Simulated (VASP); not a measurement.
A run of VASP 6.6.1:

File INCAR:

```
SYSTEM = CsNdO2
ALGO = Normal ; EDIFF = 1E-7
ENCUT = 520 ; GGA = PE
ISIF = 2 ; ISMEAR = -1
ISPIN = 2 ; LASPH = .TRUE.
LCHARG = .FALSE. ; LMAXMIX = 6
LORBIT = 11 ; LREAL = .FALSE.
LWAVE = .FALSE. ; MAGMOM = 3 3 0 0 0 0 0 0
NBANDS = 49 ; NELM = 150
PREC = Accurate ; SIGMA = 0.05
```

Contents of KPOINTS:

```
k-points
0
G
  8 8 2
  0 0 0
```

File POSCAR:

```
CsNdO2
1.0
    3.6720000000      0.0000000000      0.0000000000
   -1.8360000000      3.1800452827      0.0000000000
    0.0000000000      0.0000000000     13.7200000000
Nd Cs O
2 2 4
Direct
    0.0000000000      0.0000000000      0.0000000000
    0.0000000000      0.0000000000      0.5000000000
    0.3333333333      0.6666666667      0.7500000000
    0.6666666667      0.3333333333      0.2500000000
    0.6666666667      0.3333333333      0.5700000000
    0.3333333333      0.6666666667      0.0700000000
    0.6666666667      0.3333333333      0.9300000000
    0.3333333333      0.6666666667      0.4300000000
```

Potentials or basis: VASP PAW PBE potentials, release 64 (Nd, Cs_sv, O).

The run is started by

```console
$ cat potpaw_PBE.64/Nd/POTCAR potpaw_PBE.64/Cs_sv/POTCAR potpaw_PBE.64/O/POTCAR > POTCAR
$ mpirun -np 1 vasp_std > vasp.out
```

Hardware: 1 thread of AMD EPYC 7R13 Processor (Zen 3), on a shared host.

Question: How long does it take, and how much memory?

Answer: It took 21 min on 1 thread of AMD EPYC 7R13 Processor (Zen 3), with other jobs on the host, peak memory 0.48 GiB. Counts: scf iterations 43, k points 20.
